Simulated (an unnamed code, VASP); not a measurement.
# Zn24Sb8N23 (V_N hop (3.2 A)) in two plane-wave programs, part 2 of 3

One calculation is typed for both programs; each brings its own data sets. How far apart do they land? Of the first pair: The structure shown is the start of the unnamed-code relaxation below; VASP solves that cell, so the two are compared at the walk's first step.

VASP 6.6.1 and the unnamed code.

So far. Step 3 (VASP: single point, PBEsol, start cell, pair 1): The run ends at a pressure of 1.09 GPa, with forces up to 2.8 eV/Å.

### Step 6. VASP: single point, PBEsol, relaxed atoms in a fixed cell, pair 2

Level of this step: PBEsol, spin-polarised from a ferromagnetic start; plane waves and PAW (Zn, Sb, N) (VASP).

The same cell, functional and mesh now go to VASP, with its own data sets.

INCAR reads:

```
SYSTEM = Zn24Sb8N23
PREC = Accurate
ENCUT = 520
EDIFF = 1E-06
NELM = 200
ISMEAR = 0
SIGMA = 0.01
LREAL = Auto
ALGO = Normal
GGA = PS
NBANDS = 264
ISPIN = 2
MAGMOM = 0 0 0.02 0 0 0 0.01 0.01 0 0 0 0 0 0 0 0 0 0.02 0 0 0 0 0.01 0 0.04 0 0 0 0 0.01 0 0 0.01 0 0.01 0.01 0 0.01 0.01 0.05 0.04 -0 0.01 -0 0.01 0.01 0 0.01 0 0.02 0.01 0 0 0 0.04
LORBIT = 11
LWAVE = .FALSE.
LCHARG = .FALSE.
ISIF = 2
ISYM = 0
NUPDOWN = 1
LASPH = .TRUE.
GGA_COMPAT = .FALSE.
NCORE = 2
```

POSCAR reads:

```
Zn24Sb8N23
1.0
    6.7597142600     -6.5343393900      0.0061254100
    6.7597142600      6.5343393900      0.0061254100
   -6.3963793400      0.0000000000      9.0406543800
Zn Sb N
24 8 23
Direct
    0.1771800000      0.1785300000      0.4371600000
    0.3411200000      0.1299100000      0.2443400000
    0.1092100000      0.3567900000      0.2322200000
    0.1806900000      0.1810400000      0.9394700000
    0.3422200000      0.1217900000      0.7380700000
    0.1192900000      0.3408600000      0.7376100000
    0.1757300000      0.6557100000      0.4196200000
    0.3251100000      0.6226700000      0.2454400000
    0.1156900000      0.8450100000      0.2346800000
    0.1788000000      0.6775600000      0.9402600000
    0.3427100000      0.6215300000      0.7404300000
    0.1250900000      0.8401000000      0.7340700000
    0.6770000000      0.1751100000      0.4391300000
    0.8414200000      0.1206100000      0.2408000000
    0.6220300000      0.3424900000      0.2415000000
    0.6788100000      0.1811700000      0.9403100000
    0.8389100000      0.1221900000      0.7396100000
    0.6080500000      0.3464700000      0.7268700000
    0.6752200000      0.6743800000      0.4410900000
    0.8422800000      0.6186300000      0.2392500000
    0.6174200000      0.8356600000      0.2419500000
    0.6768800000      0.6763400000      0.9400200000
    0.8494800000      0.6258200000      0.7462100000
    0.6250500000      0.8442100000      0.7460300000
    0.4737600000      0.4731600000      0.5108800000
    0.4687000000      0.4664600000      0.9978700000
    0.4658100000      0.9687400000      0.5006800000
    0.4699200000      0.9722900000      0.0017200000
    0.9737200000      0.4712400000      0.5006300000
    0.9644400000      0.4661100000      0.9967700000
    0.9720000000      0.9666100000      0.4989700000
    0.9766800000      0.9745900000      0.0021800000
    0.0283900000      0.2940400000      0.3465800000
    0.2926100000      0.0272900000      0.3476500000
    0.1552800000      0.1646800000      0.0986600000
    0.0259800000      0.2917200000      0.8468500000
    0.2940700000      0.0289300000      0.8486900000
    0.1507500000      0.1514100000      0.5912000000
    0.0293200000      0.7901600000      0.3459000000
    0.6563400000      0.6536700000      0.6007500000
    0.1449600000      0.6495600000      0.0908300000
    0.0343800000      0.7975700000      0.8498500000
    0.2920100000      0.5267700000      0.8482700000
    0.1575500000      0.6494000000      0.5868200000
    0.5300600000      0.2979700000      0.3543000000
    0.7905700000      0.0224300000      0.3474700000
    0.6531300000      0.1538300000      0.0949100000
    0.5283200000      0.2932300000      0.8463400000
    0.7956700000      0.0297900000      0.8525000000
    0.6493200000      0.1480600000      0.5921400000
    0.5183200000      0.7839500000      0.3486300000
    0.7938300000      0.5290300000      0.3517600000
    0.6511200000      0.6500500000      0.0945700000
    0.5280600000      0.7943500000      0.8521200000
    0.7914700000      0.5280400000      0.8469000000
```

KPOINTS reads:

```
Points of the shifted mesh
1
Reciprocal
 0.2500000000  0.2500000000  0.2500000000 1
```

PAW data sets: Zn, Sb and N (PBE family, release 64).

Started as:

```
> mpirun -np 8 vasp_std
```

The program printed:

```text
[banner, memory and clock lines left out]
running    8 mpi-ranks, on    1 nodes
[...]
[... a notice as in an earlier step ...]

 LDA part: xc-table for (Slater+PW92), standard interpolation
 POSCAR, INCAR and KPOINTS ok, starting setup
[...]
entering main loop
       N       E                     dE             d eps       ncg     rms          rms(c)
DAV:   1     0.503027156267E+04    0.50303E+04   -0.18778E+05  1056   0.214E+03
DAV:   2     0.879015613648E+03   -0.41513E+04   -0.39918E+04  1056   0.566E+02
DAV:   3    -0.157022470557E+03   -0.10360E+04   -0.97105E+03  1112   0.232E+02
DAV:   4    -0.312572604072E+03   -0.15555E+03   -0.15169E+03  1200   0.894E+01
[...]
DAV:  17    -0.267310045362E+03    0.20822E-06   -0.57463E-05  1272   0.521E-02    0.264E-02
DAV:  18    -0.267310045973E+03   -0.61049E-06   -0.25482E-05  1352   0.214E-02    0.146E-02
DAV:  19    -0.267310046715E+03   -0.74207E-06   -0.81275E-06  1280   0.145E-02
   1 F= -.26731005E+03 E0= -.26731005E+03  d E =-.174692E-46  mag=     1.0000
```

Parts of OUTCAR (step 6):

```text
  Total       -3.3729978      0.8374544      2.1959282     -0.4423736     -1.4993342      0.4975623
  in kB       -6.7622061      1.6789336      4.4024100     -0.8868732     -3.0058742      0.9975159
  external PRESSURE =      -0.2269542 kB  Pullay stress =       0.0000000 kB

 POSITION                                       TOTAL-FORCE (eV/Angst)
 -----------------------------------------------------------------------------------
     -0.39174      0.00882      3.95439         0.018386     -0.001001      0.011513
      1.62114     -1.38012      2.21188         0.007707     -0.015788     -0.012654
      1.66466      1.61777      2.10228         0.025920      0.027109      0.007957
     -3.56402      0.00229      8.49564         0.022582      0.000790      0.009792
     -1.58440     -1.44036      6.67548         0.006730     -0.019653     -0.013213
     -1.60755      1.44781      6.67130         0.002884      0.023388     -0.011823
      2.93625      3.13635      3.79873         0.016749     -0.021952     -0.017820
      4.83679      1.94436      2.22474        -0.042825     -0.030458      0.001007
      4.99296      4.76562      2.12755         0.005617      0.012422     -0.017222
     -0.22551      3.25907      8.50581         0.005645     -0.004676      0.018421
      1.78192      1.82190      6.69988         0.000417     -0.019658     -0.009178
      1.82902      4.67212      6.64239         0.001211      0.016232     -0.017169
      2.95118     -3.27952      3.97524         0.021647     -0.000732      0.008512
      4.96280     -4.71002      2.18288         0.004544     -0.020820     -0.007368
[...]
-----------------------------------------------------------------------------------
    total drift:                               -0.007630     -0.010085     -0.000351

  FREE ENERGIE OF THE ION-ELECTRON SYSTEM (eV)
  ---------------------------------------------------
  free  energy   TOTEN  =      -267.3100467147 eV

  energy  without entropy=     -267.3100467147  energy(sigma->0) =     -267.31004671

 magnetization (x)
# of ion       s       p       d       tot
------------------------------------------
    1        0.001   0.001   0.002   0.004
    2        0.000   0.001   0.000   0.002
    3        0.033   0.025  -0.000   0.058
    4        0.001   0.000   0.001   0.002
    5       -0.000   0.000   0.000   0.001
    6        0.000   0.000   0.001   0.001
    7        0.005   0.014   0.009   0.027
    8        0.003   0.008   0.007   0.018
    9        0.000   0.001   0.001   0.002
   10       -0.000   0.001   0.001   0.002
   11       -0.000  -0.000   0.003   0.002
   12        0.000   0.001   0.000   0.001
   13       -0.000   0.002   0.002   0.003
[...]
--------------------------------------------------
tot          0.116   0.405   0.054   0.575

[... 1 part as in an earlier step ...]

[... 2 further parts left out ...]
[key lines of the parts left out:]
E-fermi :   3.4410
```

The run ends at a pressure of -0.02 GPa, with forces up to 0.13 eV/Å.

### Step 7. Side by side

What differs besides the data sets and the points named for the pairs above, as far as they apply: the data sets hold 523 valence electrons in the unnamed code (on its default PAW (the set named soft_2) files) and 443 in VASP; site moments are counted in spheres of each program's own size. Total energies have different zeros and are not compared.

Compared:

```
                             quantity  unnamed  VASP  difference
total moment, fixed by the input (μB)    1.00  1.00        0.00
                  moment on Sb25 (μB)    0.04  0.13       -0.08
                   moment on Zn3 (μB)    0.02  0.06       -0.04
```

Forces on 7 of the 55 atoms, those with the largest forces and the largest differences (eV/Å; atoms numbered as in POSCAR):

| atom | unnamed code x, y, z | VASP x, y, z |
| --- | --- | --- |
| Sb26 | 0.004, -0.008, 0.001 | -0.099, -0.008, 0.075 |
| Sb27 | 0.001, 0.003, 0.000 | -0.100, -0.002, 0.068 |
| Sb28 | 0.001, -0.002, 0.003 | -0.104, 0.005, 0.080 |
| Sb29 | -0.005, 0.001, 0.004 | -0.101, -0.006, 0.086 |
| Sb30 | 0.013, -0.005, 0.011 | -0.083, -0.003, 0.079 |
| Sb31 | -0.003, 0.007, -0.005 | -0.108, 0.001, 0.060 |
| Sb32 | 0.001, -0.001, 0.004 | -0.083, -0.009, 0.091 |

The forces differ by 32 meV/Å r.m.s., where the r.m.s. force is 0.005 eV/Å in the unnamed code and 0.032 eV/Å in VASP: the atoms lie near their places of rest in the unnamed code, so a percentage would say little (all taken over all components).

### Step 8. VASP: single point, r2SCAN

A single point takes one fixed geometry, so differences don't come from the geometry; what else differs is listed under the comparison.

INCAR reads:

```
SYSTEM = Zn24Sb8N23
PREC = Accurate
ENCUT = 580
EDIFF = 1E-06
NELM = 120
ISMEAR = 0
SIGMA = 0.01
LREAL = Auto
ALGO = Normal
METAGGA = R2SCAN
LASPH = .TRUE.
NELECT = 440
NBANDS = 264
LORBIT = 11
LWAVE = .FALSE.
LCHARG = .FALSE.
ISIF = 2
ISYM = 0
GGA_COMPAT = .FALSE.
EFERMI = MIDGAP
LMIXTAU = .TRUE.
NCORE = 2
```

POSCAR reads:

```
Zn24Sb8N23
1.0
    6.7597142595     -6.5343393903      0.0061254106
    6.7597142595      6.5343393903      0.0061254106
   -6.3963793386      0.0000000000      9.0406543823
Zn Sb N
24 8 23
Direct
    0.1761876925      0.1761849489      0.4420983260
    0.3364096901      0.1189359132      0.2401220561
    0.1189626517      0.3364513394      0.2401346194
    0.1785725772      0.1785617992      0.9421118909
    0.3403098667      0.1224120101      0.7434978174
    0.1223804214      0.3403372744      0.7434861537
    0.1778391677      0.6783393221      0.4402814303
    0.3366757856      0.6224099186      0.2339962431
    0.1210109713      0.8448066393      0.2435077906
    0.1851290923      0.6830343444      0.9442780735
    0.3381015791      0.6208194337      0.7423676579
    0.1237442221      0.8426463826      0.7377598394
    0.6783108238      0.1778343045      0.4402487134
    0.8448275214      0.1210168433      0.2434884931
    0.6223818030      0.3366675433      0.2339941408
    0.6830001358      0.1851491540      0.9442701508
    0.8426369161      0.1237338017      0.7377317660
    0.6208065257      0.3381371056      0.7423692472
    0.6834281541      0.6834548954      0.4141845654
    0.8448411333      0.6190970603      0.2359731367
    0.6191057367      0.8448445190      0.2359635330
    0.6766421080      0.6766552526      0.9382399829
    0.8739729769      0.6050273516      0.7570504971
    0.6049962936      0.8739768647      0.7570165698
    0.4883451210      0.4883469290      0.4845462403
    0.4709461642      0.4709799464      0.0022501230
    0.4710353908      0.9727675526      0.5054845991
    0.4713536589      0.9700259540      0.0024944300
    0.9727785071      0.4710490762      0.5055235461
    0.9700506974      0.4713538089      0.0024972024
    0.9685116771      0.9685279543      0.5004403157
    0.9659544376      0.9659743526      0.9947391063
    0.0289190553      0.2939740735      0.3547979859
    0.2939507759      0.0288938806      0.3547663314
    0.1485461326      0.1485674169      0.0933518768
    0.0282520128      0.2942652947      0.8535269343
    0.2942749612      0.0282421055      0.8535309329
    0.1505940473      0.1506113004      0.5967676391
    0.0281546575      0.7925199550      0.3509265496
    0.2877669968      0.5249327341      0.3441093740
    0.1474185729      0.6567807424      0.0930756460
    0.0252464426      0.7901016409      0.8426607095
    0.2926048662      0.5270376742      0.8513106658
    0.1542593334      0.6496709160      0.5937662232
    0.5248839060      0.2877574683      0.3440698747
    0.7925202773      0.0281700443      0.3509114833
    0.6567647644      0.1474164264      0.0930648712
    0.5269901053      0.2926374950      0.8512955796
    0.7900854550      0.0252861659      0.8426661469
    0.6496388497      0.1542776430      0.5937372279
    0.5253703102      0.7950124377      0.3519527863
    0.7950030687      0.5253709641      0.3519738621
    0.6524399823      0.6524468062      0.0944422877
    0.5232412297      0.7873936305      0.8451797290
    0.7874092968      0.5232514516      0.8452069790
```

KPOINTS is that of step 6.

Started as:

```
> mpirun -np 8 vasp_std
```

The program printed:

```text
[banner, memory and clock lines left out]
running    8 mpi-ranks, on    1 nodes
[...]
[... a notice as in an earlier step ...]

 LDA part: xc-table for (None), standard interpolation
 POSCAR, INCAR and KPOINTS ok, starting setup
[...]
entering main loop
       N       E                     dE             d eps       ncg     rms          rms(c)
DAV:   1     0.495774648125E+04    0.49577E+04   -0.20339E+05   528   0.235E+03
DAV:   2     0.542305309330E+03   -0.44154E+04   -0.42330E+04   528   0.618E+02
DAV:   3    -0.588968217922E+03   -0.11313E+04   -0.10572E+04   552   0.253E+02
DAV:   4    -0.766497632649E+03   -0.17753E+03   -0.17359E+03   600   0.986E+01
DAV:   5    -0.773450489647E+03   -0.69529E+01   -0.69078E+01   584   0.206E+01BRMIX: very serious problems
 the old and the new charge density differ
 old charge density:   443.00000 new  440.00000
    0.535E+01
DAV:   6    -0.667751041542E+03    0.10570E+03   -0.16188E+02   840   0.918E+01    0.308E+01
DAV:   7    -0.640357628077E+03    0.27393E+02   -0.89568E+01   560   0.262E+01    0.189E+01
DAV:   8    -0.664065710661E+03   -0.23708E+02   -0.17073E+01   672   0.347E+01    0.809E+00
DAV:   9    -0.636840810072E+03    0.27225E+02   -0.13827E+01   648   0.143E+01    0.601E+00
[...]
DAV:  24    -0.639906452358E+03   -0.39549E-05   -0.18545E-06   368   0.443E-03    0.252E-03
DAV:  25    -0.639906454173E+03   -0.18154E-05   -0.61252E-07   288   0.275E-03    0.155E-03
DAV:  26    -0.639906454556E+03   -0.38301E-06   -0.15923E-07   288   0.214E-03
   1 F= -.63990645E+03 E0= -.63990645E+03  d E =-.221953-160
```

Parts of OUTCAR (step 8):

```text
  Total      -14.1761871    -11.6357656    -15.8496604     -0.0003635     -0.0016328     -0.3681284
  in kB      -28.4205045    -23.3274524    -31.7754939     -0.0007287     -0.0032735     -0.7380260
  external PRESSURE =     -27.8411502 kB  Pullay stress =       0.0000000 kB

 POSITION                                       TOTAL-FORCE (eV/Angst)
 -----------------------------------------------------------------------------------
     -0.44589     -0.00002      3.99902         0.010336     -0.000389      0.058161
      1.54209     -1.42105      2.17365         0.005105     -0.036939     -0.040109
      1.54248      1.42114      2.17376         0.002715      0.038183     -0.039118
     -3.61198     -0.00007      8.51950         0.044052      0.000238      0.059691
     -1.62783     -1.42382      6.72454         0.015543     -0.029573     -0.024685
     -1.62778      1.42420      6.72444         0.015837      0.029118     -0.024768
      2.97131      3.27044      3.98568         0.023273      0.016491      0.066014
      4.98642      1.86708      2.12135         0.021894     -0.039359     -0.053239
      4.97108      4.72953      2.20739         0.006711      0.064951     -0.065978
     -0.17142      3.25348      8.54221         0.055119      0.003315      0.066422
      1.73357      1.84737      6.71736         0.005575     -0.056947     -0.025013
      1.81353      4.69755      6.67575         0.011870      0.058261     -0.038162
      2.97130     -3.27028      3.98538         0.023847     -0.016568      0.065223
      4.97139     -4.72962      2.20721         0.006133     -0.063165     -0.065653
[...]
-----------------------------------------------------------------------------------
    total drift:                                0.013899      0.002417     -0.012900

  FREE ENERGIE OF THE ION-ELECTRON SYSTEM (eV)
  ---------------------------------------------------
  free  energy   TOTEN  =      -639.9064545560 eV

  energy  without entropy=     -639.9064545560  energy(sigma->0) =     -639.90645456

[... 1 part as in an earlier step ...]

[... 2 further parts left out ...]
[key lines of the parts left out:]
E-fermi :   3.3712
```

The run ends at a pressure of -2.78 GPa, with forces up to 0.23 eV/Å.

[end of part 2 of 3]

[Lines on the potential files, build, host, timing and source positions are cut from VASP's logs without a mark.]

[Logs are printed without paths, hosts, clocks, repeated set-up lines and the standing remarks that a program may print on its own settings, such as how far it seeks lower states.]

[Hosts, paths, dates, database ids (printed as entryN), source tags and the programs' standing remarks are cut or masked in the printed files.]

[VASP runs that did not converge can be left out without a line of their own.]
